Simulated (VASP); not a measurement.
# KNaICl (Pm) in VASP: further runs

KNaICl is run at these levels: PBEsol; tasks: single point.

Everything below comes from runs of VASP 6.6.1. Logs are shortened: lines on timing, memory, paths and dates and some standing lists are left out, and cuts for length are marked.

## 1. The cell of the first run

It takes space group Pm (No. 6, monoclinic). Conventional cell: a = 4.426 Å, b = 4.426 Å, c = 6.685 Å, α = 90.00°, β = 90.00°, γ = 90.00°. K (site symmetry m) has 4 Cl at 3.12 to 3.15 Å and 2 I at 3.34 to 3.35 Å within 4.1 Å. Na (site symmetry m) has 2 Cl at 2.91 to 3.78 Å and 4 I at 3.13 to 3.15 Å within 3.8 Å. Within 4.1 Å of I (site symmetry m) lie 4 Na at 3.13 to 3.15 Å and 2 K at 3.34 to 3.35 Å. Cl (site symmetry m) has 2 Na at 2.91 to 3.78 Å and 4 K at 3.12 to 3.15 Å within 3.8 Å.

## 2. Single point, PBEsol (atoms displaced along several vibrational modes)

INCAR reads:

```
PREC     = Accurate       # precision mode
ENCUT    = 500            # plane-wave cutoff, eV
EDIFF    = 1E-6           # SCF threshold, eV
ISMEAR   = 0              # smearing method
SIGMA    = 0.05           # smearing width, eV
LREAL    = False          # projectors in reciprocal space
LASPH    = True           # aspherical terms in the spheres
NELM     = 120            # most SCF steps
ALGO     = Normal         # electronic algorithm
ISIF     = 2              # what is computed and relaxed
LWAVE    = False          # write WAVECAR
LCHARG   = False          # write CHGCAR
GGA      = PS             # functional
NBANDS   = 23             # bands
GGA_COMPAT= False
```

KPOINTS reads:

```
regular mesh
0
Gamma
  4 4 2
```

POSCAR reads:

```
KNaICl
1.0
    4.4261020103      0.0000000000      0.0000000000
    0.0000000000      4.4261020103      0.0000000000
    0.0000000000      0.0000000000      6.6848318089
K Na I Cl
1 1 1 1
Direct
    0.4768193323      0.5000000000      0.4998769089
    0.0072734925      0.0000000000     -0.0418858706
    0.5110397246      0.5000000000      0.0010498933
   -0.0186708495      0.0000000000      0.5235408461
```

Potentials or basis: VASP PAW PBE potentials, release 64 (K_sv, Na_pv, I, Cl).

On the command line:

```sh
$ cat potpaw_PBE.64/K_sv/POTCAR potpaw_PBE.64/Na_pv/POTCAR potpaw_PBE.64/I/POTCAR potpaw_PBE.64/Cl/POTCAR > POTCAR
$ mpirun -np 1 vasp_std > vasp.out
```

OUTCAR:

```text
PREC = Accurate
   ENCUT = 500
   EDIFF = 1E-6
   ISMEAR = 0
   LREAL = False
   LASPH = True
   NELM = 120
   ISIF = 2
   GGA = PS

 ion  position               nearest neighbor table
   1  0.477  0.500  0.500-   4 3.12   4 3.12   4 3.15   4 3.15   3 3.34   3 3.35
   2  0.007  0.000  0.958-   3 3.13   3 3.13   3 3.15   3 3.15
   3  0.511  0.500  0.001-   2 3.13   2 3.13   2 3.15   2 3.15   1 3.34   1 3.35
   4  0.981  0.000  0.524-   1 3.12   1 3.12   1 3.15   1 3.15

  LATTYP: Found a simple tetragonal cell.
 ALAT       =     4.4261020103
 C/A-ratio  =     1.5103203210

  Lattice vectors:

 A1 = (   4.4261020103,   0.0000000000,   0.0000000000)
 A2 = (   0.0000000000,   4.4261020103,   0.0000000000)
 A3 = (   0.0000000000,   0.0000000000,   6.6848318089)

Analysis of symmetry for initial positions (statically):
=====================================================================
 Subroutine PRICEL returns:
 Original cell was already a primitive cell.

 Routine SETGRP: Setting up the symmetry group for a
 simple tetragonal supercell.

 Subroutine GETGRP returns: Found  2 space group operations
 (whereof  2 operations were pure point group operations)
 out of a pool of 16 trial point group operations.

The static configuration has the point symmetry C_1h.

Analysis of symmetry for dynamics (positions and initial velocities):
=====================================================================
 Subroutine PRICEL returns:
 Original cell was already a primitive cell.

 Routine SETGRP: Setting up the symmetry group for a
 simple tetragonal supercell.

 Subroutine GETGRP returns: Found  2 space group operations
 (whereof  2 operations were pure point group operations)
 out of a pool of 16 trial point group operations.

The dynamic configuration has the point symmetry C_1h.

 Subroutine INISYM returns: Found  2 space group operations
 (whereof  2 operations are pure point group operations),
 and found     1 'primitive' translations

----------------------------------------------------------------------------------------

                                     Primitive cell

  volume of cell :     130.9584

  direct lattice vectors                    reciprocal lattice vectors
     4.426102010  0.000000000  0.000000000     0.225932434  0.000000000  0.000000000
     0.000000000  4.426102010  0.000000000     0.000000000  0.225932434  0.000000000
     0.000000000  0.000000000  6.684831809     0.000000000  0.000000000  0.149592395

  length of vectors
     4.426102010  4.426102010  6.684831809     0.225932434  0.225932434  0.149592395

  position of ions in fractional coordinates (direct lattice)
     0.476819332  0.500000000  0.499876909
     0.007273492  0.000000000  0.958114129
     0.511039725  0.500000000  0.001049893
     0.981329151  0.000000000  0.523540846

  ion indices of the primitive-cell ions
   primitive index   ion index
                 1           1
                 2           2
                 3           3
                 4           4

----------------------------------------------------------------------------------------

 KPOINTS: regular mesh

Automatic generation of k-mesh.
 Grid dimensions read from file:
 generate k-points for:    4    4    2

 Generating k-lattice:

  Cartesian coordinates                     Fractional coordinates (reciprocal lattice)
     0.056483108  0.000000000  0.000000000     0.250000000  0.000000000  0.000000000
     0.000000000  0.056483108  0.000000000     0.000000000  0.250000000  0.000000000
     0.000000000  0.000000000  0.074796197     0.000000000  0.000000000  0.500000000

  Length of vectors
     0.056483108  0.056483108  0.074796197

  Shift w.r.t. Gamma in fractional coordinates (k-lattice)
     0.000000000  0.000000000  0.000000000

 Subroutine IBZKPT returns following result:
 ===========================================

 Found     18 irreducible k-points:

 Following reciprocal coordinates:
            Coordinates               Weight
  0.000000  0.000000  0.000000      1.000000
  0.250000  0.000000  0.000000      2.000000
  0.000000  0.250000  0.000000      2.000000
  0.500000  0.000000  0.000000      1.000000
  0.000000  0.500000  0.000000      1.000000
  0.250000  0.250000  0.000000      4.000000
[... 10 lines left out ...]
 -0.250000  0.500000  0.500000      2.000000
  0.500000  0.500000  0.500000      1.000000
   k-points           NKPTS =     18   k-points in BZ     NKDIM =     18   number of bands    NBANDS=     23
   number of dos      NEDOS =    301   number of ions     NIONS =      4
   total plane-waves  NPLWV =  51200
   dimension x,y,z NGX =    32 NGY =   32 NGZ =   50
   dimension x,y,z NGXF=    64 NGYF=   64 NGZF=  100
   ions per type =               1   1   1   1
   NGX,Y,Z   is equivalent  to a cutoff of  12.02, 12.02, 12.43 a.u.
   NGXF,Y,Z  is equivalent  to a cutoff of  24.04, 24.04, 24.87 a.u.
 SYSTEM =  unknown system
   PREC   = accura    normal or accurate (medium, high low for compatibility)
   ISTART =      0    job   : 0-new  1-cont  2-samecut
   ICHARG =      2    charge: 1-file 2-atom 10-const
   ISPIN  =      1    spin polarized calculation?
   LNONCOLLINEAR =      F non collinear calculations
   LSORBIT =      F    spin-orbit coupling
   LASPH  =      T    aspherical Exc in radial PAW
   ENCUT  =  500.0 eV  36.75 Ry    6.06 a.u.   8.07  8.07 12.19*2*pi/ulx,y,z
   NELM   =    120;   NELMIN=  2; NELMDL= -5     # of ELM steps
   EDIFF  = 0.1E-05   stopping-criterion for ELM
   LREAL  =      F    real-space projection
   EDIFFG = 0.1E-04   stopping-criterion for IOM
   NSW    =      0    number of steps for IOM
   IBRION =     -1    ionic relax: 0-MD 1-quasi-New 2-CG
   NFREE  =      0    steps in history (QN), initial steepest desc. (CG)
   ISIF   =      2    stress and relaxation
   ISYM   =      2    0-nonsym 1-usesym 2-fastsym
   POTIM  = 0.5000    time-step for ionic-motion
   TEBEG  =    0.0;   TEEND  =   0.0 temperature during run
   PSTRESS=    0.0 pullay stress
   NELECT =      30.0000    total number of electrons
   NUPDOWN=      -1.0000    fix difference up-down
   EMIN   =  10.00;   EMAX   =-10.00  energy-range for DOS
   EFERMI =   0.00;   METHOD = LEGACY
   ISMEAR =     0;   SIGMA  =   0.05  broadening in eV -4-tet -1-fermi 0-gaus
   EFERMI_NEDOS =   21; number of points for ismear=-14 and -15
   IALGO  =     38    algorithm
   IMIX   =      4    mixing-type and parameters
     AMIX     =   0.40;   BMIX     =  1.00
     AMIX_MAG =   1.60;   BMIX_MAG =  1.00
  volume/ion in A,a.u.               =      32.74       220.94
  Fermi-wavevector in a.u.,A,eV,Ry     =   1.001700  1.892938 13.652113  1.003402
  Thomas-Fermi vector in A             =   2.134139
   LORBIT       =      0    0 simple, 1 ext, 2 COOP (PROOUT), +10 PAW based schemes
   GGA     = PS    functional components
   LHFCALC =     F    Hartree Fock is set to
   AEXX    =    0.0000 exact exchange contribution
   IVDW    =     0    specifies the selected vdW correction
   LEPSILON=     F    determine dielectric tensor
   LRPA    =     F    only Hartree local field effects (RPA)
 non-spin polarized calculation
 Gauss-broadening in eV      SIGMA  =   0.05
  energy-cutoff  :      500.00
  volume of cell :      130.96
 maximum number of plane-waves:      3344
   NGX = 17   NGY = 17   NGZ = 25

 number of electron      30.0000000 magnetization

 Free energy of the ion-electron system (eV)
  ---------------------------------------------------
  ext. energy  EPLUGINS =         0.00000000
  ---------------------------------------------------
  free energy    TOTEN  =       -12.54662981 eV

  energy without entropy =      -12.54662981  energy(sigma->0) =      -12.54662981

 E-fermi :  -0.1416     XC(G=0):  -7.7324

 val. band max:       -0.4507134472   @ k =   0.5000   0.0000   0.0000
 cond. band min:       3.5496477787   @ k =   0.0000   0.0000   0.0000
 fundamental gap:      4.0003612259
 Fermi energy:        -0.1415986855

 k-point     1 :       0.0000    0.0000    0.0000
  band No.  band energies     occupation
      1     -28.0453      2.00000
      2     -22.4159      2.00000
      3     -22.4159      2.00000
      4     -22.4057      2.00000
      5     -12.9459      2.00000
      6     -11.7120      2.00000
[... 15 lines left out ...]
     22       8.0117      0.00000
     23       8.5668      0.00000

 k-point     2 :       0.2500    0.0000    0.0000
  band No.  band energies     occupation
      1     -28.0433      2.00000
      2     -22.4182      2.00000
      3     -22.4154      2.00000
      4     -22.4056      2.00000
      5     -13.0350      2.00000
      6     -11.7086      2.00000
[... 15 lines left out ...]
     22       8.3676      0.00000
     23       8.5841      0.00000

 k-point     3 :       0.0000    0.2500    0.0000
  band No.  band energies     occupation
      1     -28.0433      2.00000
      2     -22.4183      2.00000
      3     -22.4155      2.00000
      4     -22.4056      2.00000
      5     -13.0351      2.00000
      6     -11.7086      2.00000
[... 15 lines left out ...]
     22       8.3696      0.00000
     23       8.5870      0.00000

 k-point     4 :       0.5000    0.0000    0.0000
  band No.  band energies     occupation
      1     -28.0412      2.00000
      2     -22.4206      2.00000
      3     -22.4150      2.00000
      4     -22.4055      2.00000
      5     -13.1143      2.00000
      6     -11.7037      2.00000
[... 15 lines left out ...]
     22       8.2621      0.00000
     23       8.3840      0.00000

 k-point     5 :       0.0000    0.5000    0.0000
  band No.  band energies     occupation
      1     -28.0412      2.00000
      2     -22.4207      2.00000
      3     -22.4151      2.00000
      4     -22.4054      2.00000
      5     -13.1144      2.00000
      6     -11.7038      2.00000
[... 15 lines left out ...]
     22       8.3300      0.00000
     23       8.4044      0.00000

 k-point     6 :       0.2500    0.2500    0.0000
  band No.  band energies     occupation
      1     -28.0414      2.00000
      2     -22.4179      2.00000
      3     -22.4175      2.00000
      4     -22.4055      2.00000
      5     -13.0214      2.00000
      6     -11.7040      2.00000
[... 15 lines left out ...]
     22       8.5583      0.00000
     23       8.9189      0.00000

 k-point     7 :       0.5000    0.2500    0.0000
  band No.  band energies     occupation
      1     -28.0395      2.00000
      2     -22.4199      2.00000
      3     -22.4171      2.00000
      4     -22.4053      2.00000
      5     -13.0107      2.00000
      6     -11.6995      2.00000
[... 197 lines left out ...]
     22       8.8518      0.00000
     23       9.2883      0.00000

 k-point    15 :       0.2500    0.2500    0.5000
  band No.  band energies     occupation
      1     -28.0413      2.00000
      2     -22.4179      2.00000
      3     -22.4175      2.00000
      4     -22.4055      2.00000
      5     -13.0190      2.00000
      6     -11.8802      2.00000
[... 15 lines left out ...]
     22       8.5655      0.00000
     23       8.6973      0.00000

 k-point    16 :       0.5000    0.2500    0.5000
  band No.  band energies     occupation
      1     -28.0394      2.00000
      2     -22.4199      2.00000
      3     -22.4171      2.00000
      4     -22.4054      2.00000
      5     -13.0089      2.00000
      6     -11.8624      2.00000
[... 15 lines left out ...]
     22       9.0276      0.00000
     23       9.2928      0.00000

 k-point    17 :      -0.2500    0.5000    0.5000
  band No.  band energies     occupation
      1     -28.0394      2.00000
      2     -22.4199      2.00000
      3     -22.4171      2.00000
      4     -22.4054      2.00000
      5     -13.0090      2.00000
      6     -11.8626      2.00000
[... 15 lines left out ...]
     22       9.0175      0.00000
     23       9.3018      0.00000

 k-point    18 :       0.5000    0.5000    0.5000
  band No.  band energies     occupation
      1     -28.0377      2.00000
      2     -22.4192      2.00000
      3     -22.4191      2.00000
      4     -22.4053      2.00000
      5     -12.8837      2.00000
      6     -11.8481      2.00000
[... 15 lines left out ...]
     22       8.5982      0.00000
     23       9.6250      0.00000

------------------------ aborting loop because EDIFF is reached ----------------------------------------

  FORCE on cell =-STRESS in cart. coord.  units (eV):
  Direction    XX          YY          ZZ          XY          YZ          ZX
  --------------------------------------------------------------------------------------
  -------------------------------------------------------------------------------------
  Total        0.0225050      0.0443467      0.3801138      0.0000000      0.0000000     -0.0757569
  in kB        0.2753312      0.5425486      4.6504058      0.0000000      0.0000000     -0.9268289
  external PRESSURE =       1.8227619 kB  Pullay stress =       0.0000000 kB

 VOLUME and BASIS-vectors are now :
 -----------------------------------------------------------------------------
  energy-cutoff  :      500.00
  volume of cell :      130.96
      direct lattice vectors                 reciprocal lattice vectors
     4.426102010  0.000000000  0.000000000     0.225932434  0.000000000  0.000000000
     0.000000000  4.426102010  0.000000000     0.000000000  0.225932434  0.000000000
     0.000000000  0.000000000  6.684831809     0.000000000  0.000000000  0.149592395

 POSITION                                       TOTAL-FORCE (eV/Angst)
 -----------------------------------------------------------------------------------
      2.11045      2.21305      3.34159         0.020531      0.000000     -0.005056
      0.03219      0.00000      6.40483        -0.004597      0.000000     -0.134368
      2.26191      2.21305      0.00702        -0.030196      0.000000      0.028087
      4.34346      0.00000      3.49978         0.014262      0.000000      0.111337
 -----------------------------------------------------------------------------------
    total drift:                               -0.000471     -0.000000     -0.000526

  FREE ENERGIE OF THE ION-ELECTRON SYSTEM (eV)
  ---------------------------------------------------
  free  energy   TOTEN  =       -12.5466298074 eV

  energy  without entropy=      -12.5466298074  energy(sigma->0) =      -12.54662981
```

Wall time 27 s (1 thread of Intel Xeon 8481C, shared host); peak memory 0.25 GiB.

What came out:

* Free energy: -12.5466 eV
* Pressure: 0.2 GPa
* Largest force: 0.134 eV/Å
* Band gap on the k mesh: 4.00 eV (least direct gap 4.06 eV)

Forces on the atoms (eV/Å):
```
K    0.021  0.000 -0.005
Na  -0.005  0.000 -0.134
I   -0.030  0.000  0.028
Cl   0.014  0.000  0.111
```

Caveat: the k points lie up to 0.47 Å⁻¹ apart; the cell differs from its parent crystal (atoms displaced along several vibrational modes); the PAW data sets were made with another functional, which shifts forces and pressure a little; spin-orbit coupling is left out, which moves the levels of the heavy elements. A k mesh can miss the band edges.

## 3. Single point, PBEsol (atoms displaced along several vibrational modes)

INCAR reads:

```
SYSTEM = KNaICl
PREC = Accurate
ENCUT = 500
EDIFF = 1E-6
ISMEAR = 0
SIGMA = 0.05
LREAL = .False.
LASPH = .True.
NELM = 120
ALGO = Normal
ISIF = 2
LWAVE = .False.
LCHARG = .True.
GGA = PS
LELF = .True.
LVHAR = .True.
NBANDS = 23
GGA_COMPAT = .False.
```

KPOINTS reads:

```
Automatic mesh
0
Gamma
  4 4 2
  0 0 0
```

POSCAR reads:

```
KNaICl
1.0
    4.4261020103      0.0000000000      0.0000000000
    0.0000000000      4.4261020103      0.0000000000
    0.0000000000      0.0000000000      6.6848318089
K Na I Cl
1 1 1 1
Direct
    0.3840966614      0.5000000000      0.4999384545
    0.0363674623      0.0000000000     -0.0209429353
    0.5551986231      0.5000000000      0.0005249467
   -0.0933542474      0.0000000000      0.5117704231
```

Potentials or basis: VASP PAW PBE potentials, release 64 (K_sv, Na_pv, I, Cl).

On the command line:

```sh
$ cat potpaw_PBE.64/K_sv/POTCAR potpaw_PBE.64/Na_pv/POTCAR potpaw_PBE.64/I/POTCAR potpaw_PBE.64/Cl/POTCAR > POTCAR
$ mpirun -np 1 vasp_std > vasp.out
```

It took 48 s on 1 thread of Intel Xeon (Emerald Rapids), shared host; peak memory 0.25 GiB.

Results (log left out):

```yaml
Free_energy: -12.4562 eV
Pressure: -0.1 GPa
Largest_force: 0.190 eV/Å
Band_gap_on_the_k_mesh: 3.89 eV (least direct gap 3.93 eV)
```

Forces on the atoms (eV/Å):
```
K    0.136  0.000 -0.017
Na  -0.008  0.000 -0.096
I   -0.188  0.000  0.028
Cl   0.061  0.000  0.085
```

Stress tensor (GPa, compression positive):
```
-0.31  0.00 -0.23
 0.00  0.34  0.00
-0.23  0.00 -0.22
```

Levels at points of the mesh, in eV from the valence-band top:
| k point | band 11 | band 12 | band 13 | band 14 | band 15 | band 16 | band 17 | band 18 | band 19 | band 20 |
| --- | --- | --- | --- | --- | --- | --- | --- | --- | --- | --- |
| (0.00, 0.00, 0.00) | -0.58 | -0.55 | -0.17 | -0.06 | -0.04 | 3.89 | 5.95 | 6.23 | 7.37 | 7.82 |
| (0.50, 0.00, 0.00) | -1.25 | -1.11 | -0.73 | -0.22 | 0.00 | 6.13 | 6.21 | 7.09 | 7.49 | 8.38 |
| (0.00, 0.50, 0.00) | -1.26 | -0.89 | -0.71 | -0.50 | -0.06 | 6.01 | 6.32 | 6.96 | 7.65 | 8.29 |
| (0.50, 0.50, 0.00) | -1.47 | -0.76 | -0.71 | -0.70 | -0.29 | 4.76 | 5.78 | 5.97 | 7.50 | 9.36 |
| (0.00, 0.00, 0.50) | -0.94 | -0.50 | -0.49 | -0.17 | -0.15 | 4.78 | 6.09 | 6.37 | 6.55 | 8.36 |
| (0.50, 0.00, 0.50) | -1.48 | -0.71 | -0.58 | -0.43 | -0.04 | 5.39 | 5.99 | 8.00 | 8.03 | 8.12 |
| (0.00, 0.50, 0.50) | -1.53 | -0.72 | -0.48 | -0.36 | -0.06 | 5.53 | 5.83 | 7.48 | 8.26 | 8.66 |
| (0.50, 0.50, 0.50) | -1.41 | -0.98 | -0.88 | -0.66 | -0.35 | 5.10 | 6.73 | 7.11 | 7.25 | 7.83 |

Caveat: the k points lie up to 0.47 Å⁻¹ apart; the cell differs from its parent crystal (atoms displaced along several vibrational modes); the PAW data sets were made with another functional, which shifts forces and pressure a little; spin-orbit coupling is left out, which moves the levels of the heavy elements.

[end of part 1 of 2]
